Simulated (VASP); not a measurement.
# Ta2O5 (I4mm) in VASP: notebook

The runs below take Ta2O5 through single point, with r2SCAN.

Everything below comes from runs of VASP 6.6.1. Logs are shortened: lines on timing, memory, paths and dates and some standing lists are left out, and cuts for length are marked.

## 1. The cell of the first run

The structure is tetragonal, space group I4mm (No. 107). The conventional cell has a = 5.247 Å, b = 5.247 Å, c = 9.551 Å, α = 90.00°, β = 90.00°, γ = 90.00°. Ta (site symmetry 4mm) has 5 O at 1.91 to 1.93 Å within 2.5 Å. Within 2.4 Å of Ta (site symmetry 4mm) lie 5 O at 1.83 to 1.94 Å. Within 2.4 Å of O (site symmetry 4mm) lie 2 Ta at 1.83 to 1.93 Å. Within 2.5 Å of O (site symmetry m) lie 2 Ta at 1.91 to 1.94 Å.

## 2. Single point, r2SCAN

The input, POSCAR:

```
Ta2O5
1.0
   -2.6235558929      2.6235558929      4.7757106040
    2.6235558929     -2.6235558929      4.7757106040
    2.6235558929      2.6235558929     -4.7757106040
Ta O
2 5
Direct
    0.1972472310      0.1972472310      0.0000000000
    0.8027527690      0.8027527690      0.0000000000
   -0.0052348231     -0.0052348231      0.0000000000
    0.4947651769     -0.0052348231      0.0000000000
   -0.0052348231      0.4947651769      0.0000000000
   -0.0052348231     -0.0052348231      0.5000000000
    0.4947651769      0.4947651769      0.5000000000
```

The input, INCAR.step1:

```
ALGO     = Normal         # electronic algorithm
EDIFF    = 1E-4           # SCF threshold, eV
ENCUT    = 520            # plane-wave cutoff, eV
GGA      = PE             # functional
ISMEAR   = 0              # smearing method
LASPH    = True           # aspherical terms in the spheres
LCHARG   = False          # write CHGCAR
LREAL    = False          # projectors in reciprocal space
LWAVE    = True           # write WAVECAR
NBANDS   = 35             # bands
NELM     = 100            # most SCF steps
PREC     = Accurate       # precision mode
SIGMA    = 0.05           # smearing width, eV
```

The input, INCAR.step2:

```
ALGO     = Normal         # electronic algorithm
EDIFF    = 1E-6           # SCF threshold, eV
ENCUT    = 520            # plane-wave cutoff, eV
ISIF     = 2              # what is computed and relaxed
ISMEAR   = 0              # smearing method
ISTART   = 1            
LASPH    = True           # aspherical terms in the spheres
LCHARG   = True           # write CHGCAR
LELF     = True           # ELF
LMIXTAU  = True         
LREAL    = False          # projectors in reciprocal space
LVHAR    = True         
LWAVE    = False          # write WAVECAR
METAGGA  = R2SCAN         # meta-GGA
NBANDS   = 35             # bands
NELM     = 100            # most SCF steps
PREC     = Accurate       # precision mode
SIGMA    = 0.05           # smearing width, eV
```

The input, KPOINTS:

```
k-points
0
Gamma
  8 8 8
```

Potentials or basis: VASP PAW PBE potentials, release 64 (Ta_pv, O).

On the command line:

```bash
> cat potpaw_PBE.64/Ta_pv/POTCAR potpaw_PBE.64/O/POTCAR > POTCAR
> cp INCAR.step1 INCAR
> mpirun -np 1 vasp_std > vasp.out
> cp INCAR.step2 INCAR
> mpirun -np 1 vasp_std > vasp.out
```

OUTCAR:

```text
EDIFF = 1E-6
   ENCUT = 520
   ISIF = 2
   ISMEAR = 0
   ISTART = 1
   LASPH = True
   LREAL = False
   METAGGA = R2SCAN
   NELM = 100
   PREC = Accurate

 ion  position               nearest neighbor table
   1  0.197  0.197  0.000-   4 1.91   5 1.91   7 1.91   6 1.91   3 1.93
   2  0.803  0.803  0.000-   3 1.83   4 1.94   5 1.94   6 1.94   7 1.94
   3  0.995  0.995  0.000-   2 1.83   1 1.93
   4  0.495  0.995  0.000-   1 1.91   2 1.94
   5  0.995  0.495  0.000-   1 1.91   2 1.94
   6  0.995  0.995  0.500-   1 1.91   2 1.94
   7  0.495  0.495  0.500-   1 1.91   2 1.94

  LATTYP: Found a body centered tetragonal cell.
 ALAT       =     5.2471117858
 C/A-ratio  =     1.8203197488

  Lattice vectors:

 A1 = (  -2.6235558929,   2.6235558929,   4.7757106040)
 A2 = (   2.6235558929,  -2.6235558929,   4.7757106040)
 A3 = (   2.6235558929,   2.6235558929,  -4.7757106040)

Analysis of symmetry for initial positions (statically):
=====================================================================
 Subroutine PRICEL returns:
 Original cell was already a primitive cell.

 Routine SETGRP: Setting up the symmetry group for a
 body centered tetragonal supercell.

 Subroutine GETGRP returns: Found  8 space group operations
 (whereof  8 operations were pure point group operations)
 out of a pool of 16 trial point group operations.

The static configuration has the point symmetry C_4v.

Analysis of symmetry for dynamics (positions and initial velocities):
=====================================================================
 Subroutine PRICEL returns:
 Original cell was already a primitive cell.

 Routine SETGRP: Setting up the symmetry group for a
 body centered tetragonal supercell.

 Subroutine GETGRP returns: Found  8 space group operations
 (whereof  8 operations were pure point group operations)
 out of a pool of 16 trial point group operations.

The dynamic configuration has the point symmetry C_4v.

 Subroutine INISYM returns: Found  8 space group operations
 (whereof  8 operations are pure point group operations),
 and found     1 'primitive' translations

----------------------------------------------------------------------------------------

                                     Primitive cell

  volume of cell :     131.4857

  direct lattice vectors                    reciprocal lattice vectors
    -2.623555893  2.623555893  4.775710604     0.000000000  0.190581036  0.104696461
     2.623555893 -2.623555893  4.775710604     0.190581036  0.000000000  0.104696461
     2.623555893  2.623555893 -4.775710604     0.190581036  0.190581036  0.000000000

  length of vectors
     6.047603064  6.047603064  6.047603064     0.217445350  0.217445350  0.269522286

  position of ions in fractional coordinates (direct lattice)
     0.197247231  0.197247231  0.000000000
     0.802752769  0.802752769  0.000000000
     0.994765177  0.994765177  0.000000000
     0.494765177  0.994765177  0.000000000
     0.994765177  0.494765177  0.000000000
     0.994765177  0.994765177  0.500000000
     0.494765177  0.494765177  0.500000000

  ion indices of the primitive-cell ions
   primitive index   ion index
                 1           1
                 2           2
                 3           3
                 4           4
                 5           5
                 6           6
                 7           7

----------------------------------------------------------------------------------------

 KPOINTS: k-points

Automatic generation of k-mesh.
 Grid dimensions read from file:
 generate k-points for:    8    8    8

 Generating k-lattice:

  Cartesian coordinates                     Fractional coordinates (reciprocal lattice)
     0.000000000  0.023822629  0.013087058     0.125000000  0.000000000  0.000000000
     0.023822629  0.000000000  0.013087058     0.000000000  0.125000000  0.000000000
     0.023822629  0.023822629  0.000000000     0.000000000  0.000000000  0.125000000

  Length of vectors
     0.027180669  0.027180669  0.033690286

  Shift w.r.t. Gamma in fractional coordinates (k-lattice)
     0.000000000  0.000000000  0.000000000

 Subroutine IBZKPT returns following result:
 ===========================================

 Found     59 irreducible k-points:

 Following reciprocal coordinates:
            Coordinates               Weight
  0.000000  0.000000  0.000000      1.000000
  0.125000 -0.000000  0.000000      8.000000
  0.250000 -0.000000  0.000000      8.000000
  0.375000 -0.000000  0.000000      8.000000
  0.500000 -0.000000  0.000000      4.000000
  0.125000  0.125000  0.000000      8.000000
[... 16 lines left out ...]
  0.250000  0.125000  0.125000     16.000000
  0.375000  0.125000  0.125000      8.000000
 [... further k-points ...]
   k-points           NKPTS =     59   k-points in BZ     NKDIM =     59   number of bands    NBANDS=     35
   number of dos      NEDOS =    301   number of ions     NIONS =      7
   total plane-waves  NPLWV = 110592
   dimension x,y,z NGX =    48 NGY =   48 NGZ =   48
   dimension x,y,z NGXF=    96 NGYF=   96 NGZF=   96
   ions per type =               2   5
   NGX,Y,Z   is equivalent  to a cutoff of  13.19, 13.19, 13.19 a.u.
   NGXF,Y,Z  is equivalent  to a cutoff of  26.39, 26.39, 26.39 a.u.
 SYSTEM =  unknown system
   PREC   = accura    normal or accurate (medium, high low for compatibility)
   ISTART =      1    job   : 0-new  1-cont  2-samecut
   ICHARG =      0    charge: 1-file 2-atom 10-const
   ISPIN  =      1    spin polarized calculation?
   LNONCOLLINEAR =      F non collinear calculations
   LSORBIT =      F    spin-orbit coupling
   LASPH  =      T    aspherical Exc in radial PAW
   ENCUT  =  520.0 eV  38.22 Ry    6.18 a.u.  11.24 11.24 11.24*2*pi/ulx,y,z
   NELM   =    100;   NELMIN=  2; NELMDL=  0     # of ELM steps
   EDIFF  = 0.1E-05   stopping-criterion for ELM
   LREAL  =      F    real-space projection
[... 7 lines left out ...]
   TEBEG  =    0.0;   TEEND  =   0.0 temperature during run
   PSTRESS=    0.0 pullay stress
   NELECT =      52.0000    total number of electrons
   NUPDOWN=      -1.0000    fix difference up-down
   EMIN   =  10.00;   EMAX   =-10.00  energy-range for DOS
   EFERMI =   0.00;   METHOD = LEGACY
   ISMEAR =     0;   SIGMA  =   0.05  broadening in eV -4-tet -1-fermi 0-gaus
   EFERMI_NEDOS =   21; number of points for ismear=-14 and -15
   IALGO  =     38    algorithm
   IMIX   =      4    mixing-type and parameters
     AMIX     =   0.40;   BMIX     =  1.00
     AMIX_MAG =   1.60;   BMIX_MAG =  1.00
  volume/ion in A,a.u.               =      18.78       126.76
  Fermi-wavevector in a.u.,A,eV,Ry     =   1.201664  2.270816 19.646765  1.443996
  Thomas-Fermi vector in A             =   2.337467
   LORBIT       =      0    0 simple, 1 ext, 2 COOP (PROOUT), +10 PAW based schemes
   METAGGA = R2SCAN    functional components
   LHFCALC =     F    Hartree Fock is set to
   AEXX    =    0.0000 exact exchange contribution
   IVDW    =     0    specifies the selected vdW correction
   LEPSILON=     F    determine dielectric tensor
   LRPA    =     F    only Hartree local field effects (RPA)
 non-spin polarized calculation
 Gauss-broadening in eV      SIGMA  =   0.05
  energy-cutoff  :      520.00
  volume of cell :      131.49
 maximum number of plane-waves:      3568
 NGX is ok and might be reduce to    48
   NGX = 23   NGY = 23   NGZ = 23

 number of electron      51.9999992 magnetization

 Free energy of the ion-electron system (eV)
  ---------------------------------------------------
  ext. energy  EPLUGINS =         0.00000000
  ---------------------------------------------------
  free energy    TOTEN  =      -147.32473217 eV

  energy without entropy =     -147.32473217  energy(sigma->0) =     -147.32473217

 E-fermi :  -0.0840     XC(G=0):  -8.6151

 val. band max:       -0.3909243428   @ k =   0.0000   0.0000   0.0000
 cond. band min:       1.7275268848   @ k =   0.0000   0.0000   0.0000
 fundamental gap:      2.1184512277
 Fermi energy:        -0.0839856394

 k-point     1 :       0.0000    0.0000    0.0000
  band No.  band energies     occupation
      1     -36.8679      2.00000
      2     -36.7212      2.00000
      3     -36.5951      2.00000
      4     -36.5951      2.00000
      5     -36.4583      2.00000
      6     -36.4583      2.00000
[... 27 lines left out ...]
     34       6.7649      0.00000
     35       6.7649      0.00000

 k-point     2 :       0.1250   -0.0000    0.0000
  band No.  band energies     occupation
      1     -36.8676      2.00000
      2     -36.7225      2.00000
      3     -36.5904      2.00000
      4     -36.5898      2.00000
      5     -36.4631      2.00000
      6     -36.4629      2.00000
[... 27 lines left out ...]
     34       6.5850      0.00000
     35       6.7782      0.00000

 k-point     3 :       0.2500   -0.0000    0.0000
  band No.  band energies     occupation
      1     -36.8669      2.00000
      2     -36.7256      2.00000
      3     -36.5772      2.00000
      4     -36.5754      2.00000
      5     -36.4767      2.00000
      6     -36.4760      2.00000
[... 27 lines left out ...]
     34       6.1199      0.00000
     35       6.8713      0.00000

 k-point     4 :       0.3750   -0.0000    0.0000
  band No.  band energies     occupation
      1     -36.8662      2.00000
      2     -36.7283      2.00000
      3     -36.5587      2.00000
      4     -36.5564      2.00000
      5     -36.4955      2.00000
      6     -36.4941      2.00000
[... 27 lines left out ...]
     34       5.6022      0.00000
     35       6.4066      0.00000

 k-point     5 :       0.5000   -0.0000    0.0000
  band No.  band energies     occupation
      1     -36.8660      2.00000
      2     -36.7293      2.00000
      3     -36.5463      2.00000
      4     -36.5441      2.00000
      5     -36.5081      2.00000
      6     -36.5060      2.00000
[... 638 lines left out ...]
 k-point    22 :       0.1250    0.1250    0.1250
  band No.  band energies     occupation
      1     -36.8663      2.00000
      2     -36.7258      2.00000
      3     -36.5988      2.00000
      4     -36.5457      2.00000
      5     -36.5065      2.00000
      6     -36.4551      2.00000
[... 27 lines left out ...]
     34       6.5396      0.00000
     35       6.6911      0.00000

 k-point    23 :       0.2500    0.1250    0.1250
  band No.  band energies     occupation
      1     -36.8653      2.00000
      2     -36.7270      2.00000
      3     -36.5952      2.00000
      4     -36.5623      2.00000
      5     -36.4903      2.00000
      6     -36.4586      2.00000
[... 27 lines left out ...]
     34       6.2344      0.00000
     35       6.4346      0.00000

 k-point    24 :       0.3750    0.1250    0.1250
  band No.  band energies     occupation
      1     -36.8648      2.00000
      2     -36.7276      2.00000
      3     -36.5823      2.00000
      4     -36.5816      2.00000
      5     -36.4715      2.00000
      6     -36.4711      2.00000
[... 27 lines left out ...]
     34       5.7933      0.00000
     35       6.5970      0.00000

 [... further k-points ...]
[... 5 lines left out ...]
  --------------------------------------------------------------------------------------
  -------------------------------------------------------------------------------------
  Total        1.0423852      1.0423852      1.0745614      0.0000000      0.0000000      0.0000000
  in kB       12.7016512     12.7016512     13.0937237      0.0000000      0.0000000      0.0000000
  external PRESSURE =      12.8323421 kB  Pullay stress =       0.0000000 kB

 VOLUME and BASIS-vectors are now :
 -----------------------------------------------------------------------------
  energy-cutoff  :      520.00
  volume of cell :      131.49
      direct lattice vectors                 reciprocal lattice vectors
    -2.623555893  2.623555893  4.775710604     0.000000000  0.190581036  0.104696461
     2.623555893 -2.623555893  4.775710604     0.190581036  0.000000000  0.104696461
     2.623555893  2.623555893 -4.775710604     0.190581036  0.190581036  0.000000000

 POSITION                                       TOTAL-FORCE (eV/Angst)
 -----------------------------------------------------------------------------------
      0.00000      0.00000      1.88399        -0.000000     -0.000000     -1.153717
      0.00000      0.00000      7.66743        -0.000000     -0.000000     -1.591272
      0.00000      0.00000      9.50142        -0.000000     -0.000000      1.622572
      1.31178     -1.31178      7.11357        -0.250124      0.250124      0.280604
     -1.31178      1.31178      7.11357         0.250124     -0.250124      0.280604
      1.31178      1.31178      7.11357        -0.250124     -0.250124      0.280604
      1.31178      1.31178      2.33786         0.250124      0.250124      0.280604
 -----------------------------------------------------------------------------------
    total drift:                               -0.000002     -0.000002      0.000200

  FREE ENERGIE OF THE ION-ELECTRON SYSTEM (eV)
  ---------------------------------------------------
  free  energy   TOTEN  =      -147.3247321672 eV

  energy  without entropy=     -147.3247321672  energy(sigma->0) =     -147.32473217
```

It took 12 min on 1 thread of Intel Xeon 6975P-C (Granite Rapids), shared host; peak memory 0.49 GiB.

What came out:

```yaml
Free_energy: -147.3247 eV
Pressure: 1.3 GPa
Largest_force: 1.623 eV/Å
Band_gap_on_the_k_mesh: 2.12 eV
```

Forces in eV/Å, atoms in the order of the input:
```
Ta   0.000  0.000 -1.154
Ta   0.000  0.000 -1.591
O    0.000  0.000  1.623
O   -0.250  0.250  0.281
O    0.250 -0.250  0.281
O   -0.250 -0.250  0.281
O    0.250  0.250  0.281
```

Caveat: the cell differs from its parent crystal (all O atoms moved -0.050 Å, as atom 3 towards its neighbour atom 1 (Ta) at 1.884 Å); the PAW data sets were made with another functional, which shifts forces and pressure a little; spin-orbit coupling is left out, which moves the levels of the heavy elements.

## 3. Single point, r2SCAN

The input, POSCAR:

```
Ta2O5
1.0
   -2.6235558929      2.6235558929      4.7757106040
    2.6235558929     -2.6235558929      4.7757106040
    2.6235558929      2.6235558929     -4.7757106040
Ta O
2 5
Direct
    0.1972472310      0.1972472310      0.0000000000
    0.8027527690      0.8027527690      0.0000000000
    0.0026174115      0.0026174115      0.0000000000
    0.5026174115      0.0026174115      0.0000000000
    0.0026174115      0.5026174115      0.0000000000
    0.0026174115      0.0026174115      0.5000000000
    0.5026174115      0.5026174115      0.5000000000
```

The input, INCAR.step1:

```
SYSTEM = Ta2O5
  PREC = Accurate
  ENCUT = 520
  ISMEAR = 0
  SIGMA = 0.05
  LREAL = .False.
  LASPH = .True.
  NELM = 80
  NBANDS = 35
  GGA = PE
  ALGO = Normal
  EDIFF = 1E-4
  LWAVE = .True.
  LCHARG = .False.
```

The input, INCAR.step2:

```
SYSTEM = Ta2O5
  PREC = Accurate
  ENCUT = 520
  EDIFF = 1E-6
  ISMEAR = 0
  SIGMA = 0.05
  LREAL = .False.
  LASPH = .True.
  NELM = 80
  ALGO = Normal
  ISIF = 2
  LWAVE = .False.
  LCHARG = .False.
  METAGGA = R2SCAN
  LMIXTAU = .True.
  NBANDS = 35
  ISTART = 1
```

The input, KPOINTS:

```
regular mesh
0
Gamma
  8 8 8
  0 0 0
```

Potentials or basis: VASP PAW PBE potentials, release 64 (Ta_pv, O).

On the command line:

```bash
> cat potpaw_PBE.64/Ta_pv/POTCAR potpaw_PBE.64/O/POTCAR > POTCAR
> cp INCAR.step1 INCAR
> mpirun -np 1 vasp_std > vasp.out
> cp INCAR.step2 INCAR
> mpirun -np 1 vasp_std > vasp.out
```

Wall time 12 min (1 thread of Intel Xeon 6975P-C (Granite Rapids), shared host); peak memory 0.49 GiB.

Results (log left out):

```
Free energy            : -147.3759 eV
Pressure               : 1.1 GPa
Largest force          : 0.798 eV/Å
Band gap on the k mesh : 2.12 eV
```

Forces in eV/Å, atoms in the order of the input:
```
Ta   0.000  0.000  0.747
Ta   0.000  0.000  0.609
O    0.000  0.000 -0.798
O    0.125 -0.125 -0.140
O   -0.125  0.125 -0.140
O    0.125  0.125 -0.140
O   -0.125 -0.125 -0.140
```

Stress tensor (GPa, compression positive):
```
1.20 0.00 0.00
0.00 1.20 0.00
0.00 0.00 0.92
```

Levels at points of the mesh, in eV from the valence-band top:
| k point | band 24 | band 25 | band 26 | band 27 | band 28 | band 29 |
| --- | --- | --- | --- | --- | --- | --- |
| (0.00, 0.00, 0.00) | -1.21 | -1.21 | 0.00 | 2.12 | 2.40 | 2.40 |
| (0.50, 0.00, 0.00) | -2.13 | -0.85 | -0.83 | 3.50 | 4.13 | 4.50 |
| (0.50, 0.50, 0.00) | -2.25 | -2.25 | -2.12 | 2.44 | 4.31 | 4.33 |
| (0.50, 0.50, 0.50) | -1.26 | -1.26 | 0.00 | 2.24 | 4.25 | 4.25 |

Caveat: the cell differs from its parent crystal (all O atoms moved +0.025 Å, as atom 3 towards its neighbour atom 1 (Ta) at 1.884 Å); the PAW data sets were made with another functional, which shifts forces and pressure a little; spin-orbit coupling is left out, which moves the levels of the heavy elements. A k mesh can miss the band edges.

[end of part 1 of 2]
